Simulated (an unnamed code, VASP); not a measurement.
# Cross-check of Al36Ga12N49 (start site: N_i (6-fold void)) between VASP and the unnamed code

One calculation is typed for both programs; each brings its own data sets. How far apart do they land? The cell is taken from a series of runs on this material, whose earlier steps may have relaxed, scaled, displaced or heated it; both programs get it as it stands.

Main program and level: unnamed code; plane waves, with VASP 6.6.1 beside it; PBEsol.

### 1. Set-up

The cell holds 97 atoms: 36 Al, 12 Ga and 49 N. Cell: a = 10.087 Å, b = 9.390 Å, c = 10.836 Å, α = 90.0°, β = 90.0°, γ = 90.0°. It derives from Al3GaN4 (Al3GaN4 (Pm)). Nearest the centre at fractional (0.409, 0.288, 0.022): N97 at 0.42 Å, Al23 at 1.78 Å, Al27 at 1.86 Å, Al1 at 2.01 Å, N60 at 2.02 Å, N55 at 2.14 Å, N74 at 2.15 Å, Al29 at 2.36 Å. The cell carries charge −1.

### 2. The unnamed code: single point, PBEsol

The unnamed code runs on its default PAW (the set named soft_2) files.

A single point takes one fixed geometry, so differences don't come from the geometry; what else differs is listed under the comparison.

input.yaml reads:

```yaml
crystal:
  checkpoint: "../qm1_M2.relax.run"
  host: checkpoint
total_charge: -1
basis:
  ecutwfc: 420
  xc_grid: 2
hamiltonian:
  xc: pbesol
kpoints:
  mp_grid: { grid: [2, 2, 2], shift: [0.5, 0.5, 0.5] }
magnetization:
  spin_polarized: true
  initial_magnetization: 2
  spin_locking: { lock_magnetization: hard }
scf:
  occupations: { method: fermi_dirac, width: 0.01 }
  max_iter: 100
output:
  forces: true
  eigenvalues: true
  charged_corrections:
    epsilon: [4.99, 4.79, 4.8]
    static_epsilon: [9.98, 8.63, 8.67]
    defect_position: [0.408744, 0.288057, 0.022429]
  eigenstates: { localisation: true }
  populations: true
  efg: {}
  band_densities: [{ bands: [v1, v1] }, { bands: [c1, c1] }]
  write_density: true
  write_potential: true
  volumetric_format: npy
checkpoint:
  read: "../qm1_M2.relax.run"
  write: "../qm1_M2.point.run"
  compress: false
  write_wavefunctions: false
  write_every: 100000
```

On the command line:

```sh
$ dft run input.yaml --threads 4 --pin off --max-ram 14131MiB --backend cpu --events-out ev --progress --plain --runs-dir out
```

Numbers of over 12 decimals in the logs are rounded to 6 here.

Output:

```text
crystal.checkpoint: the structure is that of <dir>, a `relax` run, at its step 23: its result, under pbesol at a charge of -1 e; 97 atoms read, 0 with a starting moment; crystal.structure_sha256 for this input is
Engine: dft, x86_64-unknown-linux-gnu
Pseudopotentials: kind: paw
Pseudopotential: Al, paw, valence charge 3, recommended cutoff 420 eV (normal), Al.paw
Pseudopotential: Ga, paw, valence charge 13, recommended cutoff 420 eV (normal), Ga.paw
Pseudopotential: N, paw, valence charge 5, recommended cutoff 420 eV (normal), N.paw
Functional definition: PBEsol
  exchange = pbesol_x
  correlation = pbesol_c
Crystal: 97 atoms, lattice volume = 1026.364 Å³
Basis set: ecut = 420 eV, 20007 PW (Γ), exchange–correlation on 144×128×150 points (8 copies of the dense FFT grid, shifted against one another)
Bands: 353, of which v1, the nominal top of the filled ones, is band 255 counted from 1 (254 counted from 0)
Symmetry: 1 space group operations
Space group: P1 (ITA 1), of the structure as read, at distance tolerance 1.0e-4 Å
Magnetic group: BNS 1.1 (UNI 1), of the structure as read, at distance tolerance 1.0e-4 Å
k-points: 4 of 8 (time reversal used)
Non-local potential: Al, projectors of the file, l = 0: 2, l = 1: 2, l = 2: 1
Non-local potential: Ga, projectors of the file, l = 0: 2, l = 1: 2, l = 2: 3, l = 3: 1
Non-local potential: N, projectors of the file, l = 0: 2, l = 1: 2, l = 2: 1
PAW form: soft (Blöchl's): semilocal exchange-correlation on the pseudo side does not see the compensation charge
PAW frozen core: Al, regenerated for the run's functional, and the local potential with it (the file was generated under x = pbe(κ = 0.804, μ = 0.219515), c = pbe(β = 0.066725))
PAW frozen core: Ga, regenerated for the run's functional, and the local potential with it (the file was generated under x = pbe(κ = 0.804, μ = 0.219515), c = pbe(β = 0.066725))
PAW frozen core: N, regenerated for the run's functional, and the local potential with it (the file was generated under x = pbe(κ = 0.804, μ = 0.219515), c = pbe(β = 0.066725))
PAW one-centre angular grid: Al, 110 points (default); XC on 64 Gauss nodes
PAW one-centre angular grid: Ga, 590 points (default); XC on 64 Gauss nodes
PAW one-centre angular grid: N, 110 points (default); XC on 64 Gauss nodes
Initial density: read from a saved state, or passed on in memory by an earlier SCF of this step, an earlier step, the calling program or the single point that the run made first
Stability of the state it starts from, as read at its close in the collinear treatment: not read negative (Ritz values of 1 − χ₀K, real part plus size of imaginary part, from 0.89 to 0.97, by its mixing steps under no symmetry); read among states of the locked total moment alone; its run was given moments
Starting moments: Σ|m| = 2 μB on 97 of 97 sites; this step starts from the density that it was given
Initial wavefunctions: pseudopotential atomic-orbital guess — the wavefunctions supplied were not used: k-point sampling differs
Functional: x = pbesol(κ = 0.804, μ = 0.123457), c = pbesol(β = 0.046)
iter 1 solved again at ethr=4.79e-8 eV; its pass at ethr=3.10e-3 eV (dr2=2.44e-4 eV) is discarded
SCF iter   1: F=—  HF=-82450.222377 eV  |F-HF|=—  |Δ(HF+E_count)|=         —  Δρ=8.00e-5 (↑6.58e-5 ↓8.00e-5)  dr2=6.71e-5  dr2_m=1.57e-5  M=2.000 μB ∫|m|=2.114 μB  β_m=0.30  ethr=4.79e-8  ⟨swp⟩=9.4  Hψ=20882  notcnv=0
preconditioner: auto → Resta (q_TF=auto, 2.428 Å⁻¹)  ε∞=4.2  [insulator: Δε(μ)=0.766 eV  Ē_g=14.591 eV  σ=0.010 eV  W_gap=1.00  n_scr=252 (ndim 8)  ℏωp=26.2 eV  f_vac=0.000  D(μ)=0.00/eV (n_scr^D=0)  ε∞_Penn≈4.2]
spin=Collinear: Resta preconditioning applied to the charge; magnetization (m = ρ↑ − ρ↓) channel mixes plain (no charge-response kernel on spin).
SCF iter   2: F=—  HF=-82450.222507 eV  |F-HF|=—  |Δ(HF+E_count)|=   1.30e-4  Δρ=5.65e-5 (↑4.76e-5 ↓5.65e-5)  dr2=3.09e-5  dr2_m=8.88e-6  M=2.000 μB ∫|m|=2.114 μB  β_m=0.64  ethr=1.31e-8  ⟨swp⟩=1.0  Hψ=3036  notcnv=0
SCF iter   3: F=—  HF=-82450.222507 eV  |F-HF|=—  |Δ(HF+E_count)|=   1.01e-7  Δρ=1.04e-5 (↑6.68e-6 ↓1.04e-5)  dr2=1.85e-6  dr2_m=3.48e-7  M=2.000 μB ∫|m|=2.114 μB  β_m=0.61  ethr=6.05e-9  ⟨swp⟩=2.0  Hψ=4494  notcnv=0
SCF iter   4: F=—  HF=-82450.222507 eV  |F-HF|=—  |Δ(HF+E_count)|=   9.11e-8  Δρ=3.09e-6 (↑3.00e-6 ↓3.09e-6)  dr2=1.19e-7  dr2_m=4.15e-8  M=2.000 μB ∫|m|=2.114 μB  β_m=0.80  ethr=3.63e-10  ⟨swp⟩=2.0  Hψ=4276  notcnv=0
SCF iter   5: F=-82450.222507 eV  HF=-82450.222507 eV  |F-HF|=4.34e-8  |Δ(HF+E_count)|=   4.19e-8  Δρ=1.27e-6 (↑1.09e-6 ↓1.27e-6)  dr2=5.11e-8  dr2_m=1.80e-9  M=2.000 μB ∫|m|=2.114 μB  ethr=1.96e-11  ⟨swp⟩=10.2  Hψ=15522  notcnv=0
SCF 1 converged in 5 iterations: F = -82450.222507 eV  dr2 = 5.11e-8
[...]
k-point 3 ↓: bands = [... 251 lower, 7.6004, 7.6603, 9.0973, 9.8621, 10.2512, 12.0572, 12.6267, 12.6870, ... 94 higher]
--- Löwdin populations: 97 sites ---
  site symbol       q [e]    m [muB]
     0     Al      1.9187    -0.0103
     1     Al      1.9181     0.0007
     2     Al      1.9284     0.0010
     3     Ga     12.2836     0.0000
     4      N      5.9394     0.0005
     5      N      6.0064    -0.0002
     6      N      5.8734     0.0057
     7      N      5.9332    -0.0007
     8     Al      1.9160     0.0007
     9     Al      1.9117    -0.0003
    10     Al      1.9260    -0.0000
    11     Ga     12.3006     0.0004
    12      N      5.9488    -0.0000
    13      N      6.0066     0.0004
    14      N      5.8467     0.0152
    15      N      5.9464     0.0023
    16     Al      1.9188    -0.0104
    17     Al      1.9169     0.0006
    18     Al      1.9251    -0.0004
    19     Ga     12.2903     0.0325
    20      N      5.9414     0.0211
    21      N      6.0083     0.0007
    22      N      5.8733     0.0086
    23      N      5.8542     0.1993
[...]
89     Al      1.9177    -0.0004
    90     Al      1.9247    -0.0001
    91     Ga     12.2871    -0.0001
    92      N      5.9257     0.0008
    93      N      6.0095     0.0003
    94      N      5.8756     0.0007
    95      N      5.9422     0.0006
    96      N      5.6363     1.1753
  spilling = 0.005621 (of n_electrons = 510.000000)
--- Band densities, each state counted as filled ---
  window                                       electrons  max residual (eV)  cut levels
  bands: [v1, v1]                    1.000000 + 1.000000             1.8e-4           0
  bands: [c1, c1]                    1.000000 + 1.000000             1.9e-4           0
```

Run time: 2.4 min. Hardware: 4 threads of Intel Xeon Platinum 8488C (Sapphire Rapids), shared host; peak memory 6.8 GiB.

### 3. VASP: single point, PBEsol

The same cell, functional, mesh and smearing now go to VASP, with its own data sets.

Lines of VASP's logs that name or quote its potential files are left out.

INCAR reads:

```
SYSTEM = Al36Ga12N49
PREC = Accurate
ENCUT = 520
EDIFF = 1E-06
NELM = 200
ISMEAR = -1
SIGMA = 0.01
LREAL = Auto
ALGO = Normal
GGA = PS
NELECT = 510
NBANDS = 328
ISPIN = 2
MAGMOM = -0 0 0 0 -0 -0 -0 0 0 0 0 0 -0 -0 -0 0 0 0 0 0 0 -0 0 -0 -0 0 0.01 0 0 0 -0 0 0 0 -0 0 0 0 0.01 0 0 0.01 0 0 0 0 0 0 0 -0 0 -0 -0 0 0.01 0 0.02 0 0.01 0.16 -0 0 0.11 -0 -0 0 0 -0 0.01 -0 0.01 0 0 0.14 0 0.01 -0 0 -0 0 0 0 0 -0 0.11 0 -0 0.01 0 0 0 0 0 0 0 0 0.88
LORBIT = 11
LWAVE = .FALSE.
LCHARG = .FALSE.
ISIF = 2
ISYM = 0
NUPDOWN = 2
LASPH = .TRUE.
GGA_COMPAT = .FALSE.
KPAR = 4
```

POSCAR reads:

```
Al36Ga12N49
1.0
   10.0869203595      0.0000000000      0.0002527838
    0.0000000000      9.3901567821      0.0000000000
   -0.0064481587      0.0000000000     10.8360190400
Al Ga N
36 12 49
Direct
    0.2541822504      0.1693238169      0.0781000883
    0.9985948963      0.1649665356      0.4179895741
[... 2 atom lines left out ...]
    0.0029937882      0.1633644740      0.9163556276
[... 1 atom line left out ...]
    0.2508831467      0.4983362992      0.0833613316
[... 1 atom line left out ...]
    0.0040356084      0.3323607953      0.1664521719
[... 1 atom line left out ...]
    0.0019512112      0.4981217115      0.9169917308
[... 1 atom line left out ...]
    0.2514117453      0.8334415277      0.0820638414
[... 5 atom lines left out ...]
    0.7547410341      0.1662125884      0.0842148027
    0.4999812382      0.1668621482      0.4166713248
    0.5014248556      0.0001152141      0.1676874414
[... 1 atom line left out ...]
    0.4900007678      0.1682250958      0.9196807999
[... 1 atom line left out ...]
    0.7571463387      0.5033678372      0.0861281988
[... 1 atom line left out ...]
    0.5034307452      0.3403208613      0.1625940433
[... 1 atom line left out ...]
    0.4992586875      0.4918980375      0.9274875753
    0.5000894373      0.3323483349      0.6646181971
[... 2 atom lines left out ...]
    0.5027684185      0.6708707516      0.1686880154
[... 1 atom line left out ...]
    0.4998211747      0.8314938287      0.9181272557
[... 1 atom line left out ...]
    0.2500605970      0.0002776683      0.3311875316
    0.2407956966      0.9860961964      0.8258600175
    0.2460783205      0.3321362696      0.3411761498
    0.2489137515      0.3275771239      0.8330854630
[... 1 atom line left out ...]
    0.2458942657      0.6670824349      0.8299121641
[... 3 atom lines left out ...]
    0.7519996781      0.3313908664      0.8335407451
[... 3 atom lines left out ...]
    0.0625931452      0.1661343329      0.0829215535
    0.3121406658      0.1644149773      0.4218432895
    0.3124899150      0.0011864871      0.1614782732
[... 2 atom lines left out ...]
    0.2963125122      0.1473379562      0.9080795317
[... 2 atom lines left out ...]
    0.0614102012      0.5002149065      0.0837984597
[... 1 atom line left out ...]
    0.3015784265      0.3339768565      0.1742952266
    0.0541546314      0.3313673712      0.8319910941
[... 1 atom line left out ...]
    0.3039914946      0.5031103369      0.9156112471
    0.3107497922      0.3312291111      0.6623122572
[... 3 atom lines left out ...]
    0.3128409820      0.6663703497      0.1625248531
[... 2 atom lines left out ...]
    0.3118291132      0.8286015252      0.9187224922
[... 1 atom line left out ...]
    0.5552863966      0.9986937714      0.3353191874
    0.5701887190      0.1599280598      0.0895710101
[... 2 atom lines left out ...]
    0.5527439186      0.9998677119      0.8346518361
[... 1 atom line left out ...]
    0.8152329923      0.1647833100      0.9201078398
[... 1 atom line left out ...]
    0.5552377454      0.3338791405      0.3330745708
    0.5750001678      0.5144928170      0.0924107415
[... 1 atom line left out ...]
    0.8155242398      0.3335927708      0.1640540491
    0.5615988699      0.3317341770      0.8266372669
[... 1 atom line left out ...]
    0.8148021381      0.4987086287      0.9206611510
[... 2 atom lines left out ...]
    0.5610793688      0.8354935106      0.0847972668
[... 2 atom lines left out ...]
    0.5530279463      0.6620210445      0.8362137308
[... 3 atom lines left out ...]
    0.4239441129      0.3257145969      0.0064173516
```

KPOINTS reads:

```
Points of the shifted mesh
8
Reciprocal
 0.2500000000  0.2500000000  0.2500000000 1
 0.2500000000  0.2500000000  0.7500000000 1
 0.2500000000  0.7500000000  0.2500000000 1
 0.2500000000  0.7500000000  0.7500000000 1
 0.7500000000  0.2500000000  0.2500000000 1
 0.7500000000  0.2500000000  0.7500000000 1
 0.7500000000  0.7500000000  0.2500000000 1
 0.7500000000  0.7500000000  0.7500000000 1
```

Potentials, in the order of the species: Al, Ga_d and N (PBE family, release 64).

On the command line:

```sh
$ mpirun -np 8 vasp_std
```

Output:

```text
[banner, memory and clock lines left out]
running    8 mpi-ranks, on    1 nodes
[...]
|                                                                             |
|           W    W    AA    RRRRR   N    N  II  N    N   GGGG   !!!           |
|           W    W   A  A   R    R  NN   N  II  NN   N  G    G  !!!           |
|           W    W  A    A  R    R  N N  N  II  N N  N  G       !!!           |
|           W WW W  AAAAAA  RRRRR   N  N N  II  N  N N  G  GGG   !            |
|           WW  WW  A    A  R   R   N   NN  II  N   NN  G    G                |
|           W    W  A    A  R    R  N    N  II  N    N   GGGG   !!!           |
|                                                                             |
|     For optimal performance we recommend to set                             |
|       NCORE = 2 up to number-of-cores-per-socket                            |
|     NCORE specifies how many cores store one orbital (NPAR=cpu/NCORE).      |
|     This setting can greatly improve the performance of VASP for DFT.       |
[...]
DAV:   5    -0.819077454184E+03   -0.11643E+02   -0.11561E+02 15856   0.237E+01BRMIX: very serious problems
 the old and the new charge density differ
 old charge density:   509.00000 new  510.00000
BRMIX: very serious problems
 the old and the new charge density differ
 old charge density:   509.00000 new  510.00000
BRMIX: very serious problems
 the old and the new charge density differ
 old charge density:   509.00000 new  510.00000
BRMIX: very serious problems
 the old and the new charge density differ
 old charge density:   509.00000 new  510.00000
    0.557E+01
DAV:   6    -0.714245776281E+03    0.10483E+03   -0.36499E+02 19064   0.592E+01    0.189E+01
DAV:   7    -0.715622853491E+03   -0.13771E+01   -0.41396E+01 12160   0.131E+01    0.133E+01
DAV:   8    -0.714925017267E+03    0.69784E+00   -0.52298E+00 17096   0.111E+01    0.363E+00
DAV:   9    -0.714830995790E+03    0.94021E-01   -0.85945E-01 17616   0.612E+00    0.156E+00
[...]
DAV:  17    -0.714845688542E+03   -0.47707E-05   -0.55289E-05 12808   0.275E-02    0.703E-03
DAV:  18    -0.714845689875E+03   -0.13327E-05   -0.17105E-05  9560   0.182E-02    0.582E-03
DAV:  19    -0.714845690184E+03   -0.30895E-06   -0.37947E-06  8096   0.148E-02
   1 F= -.71484569E+03 E0= -.71484569E+03  d E =-.134284E-11  mag=     2.0000
```

OUTCAR, selected parts (step 3):

```text
  FREE ENERGIE OF THE ION-ELECTRON SYSTEM (eV)
  ---------------------------------------------------
  free  energy   TOTEN  =      -714.8456901839 eV

  energy  without entropy=     -714.8456901839  energy(sigma->0) =     -714.84569018

 magnetization (x)
# of ion       s       p       d       tot
------------------------------------------
    1       -0.001  -0.002   0.000  -0.003
    2        0.000   0.000   0.000   0.000
    3        0.000   0.001   0.000   0.001
    4        0.000   0.000   0.000   0.000
    5       -0.000  -0.000   0.000  -0.000
    6       -0.000  -0.000   0.000  -0.000
    7       -0.001  -0.002   0.000  -0.003
    8        0.000   0.000   0.000   0.000
    9        0.000  -0.000   0.000  -0.000
   10        0.000   0.000   0.000   0.000
   11        0.000  -0.000   0.000   0.000
   12        0.000   0.000   0.000   0.001
   13       -0.000  -0.000   0.000  -0.000
[...]
--------------------------------------------------
tot          0.100   1.410   0.016   1.525
```

The cell is charged against a uniform background. The gap is read on the k-mesh alone, so it is an upper bound where the band edges lie off the mesh.

### 4. Differences

Known differences besides the potentials themselves: VASP starts from the moments at which the unnamed code ended; the cutoff is 420 eV in the unnamed code and 520 eV in VASP (PREC = Accurate, projectors in real space); the unnamed code makes its cores anew for this functional, VASP keeps those of its PBE data sets; site moments are counted in spheres of each program's own size. Total energies have different zeros and are not compared.

Both answers:

```
                             quantity  unnamed  VASP  difference
total moment, fixed by the input (μB)    2.00  2.00        0.00
                   moment on N97 (μB)    0.88  0.84       +0.04
                   moment on N60 (μB)    0.16  0.15       +0.01
                   moment on N74 (μB)    0.14  0.13       +0.01
                   moment on N85 (μB)    0.11  0.10        0.00
                   moment on N63 (μB)    0.11  0.10       +0.01
```

The largest component of a force difference here is 24 meV/Å. The cell carries a charge of -1 e against a uniform background, so its pressure also hangs on how the neutralising background is counted, and in a defect's cell a gap may be the spacing between its levels.

### 5. What came out

* difference in moment on N97 (single point, PBEsol): 0.041 μB

In words: The difference in moment on N97 is 0.041 μB (single point, PBEsol). Such differences can come from data sets, numerical settings and the points named under the comparisons, not from the functional's error against experiment.

[Lines on the potential files, build, host, timing and source positions are cut from VASP's logs without a mark.]

[Logs are printed without paths, hosts, clocks, repeated set-up lines and the standing remarks that a program may print on its own settings, such as how far it seeks lower states.]

[Hosts, paths, dates, database ids (printed as entryN), source tags and the programs' standing remarks are cut or masked in the printed files.]

[VASP runs that did not converge can be left out without a line of their own.]
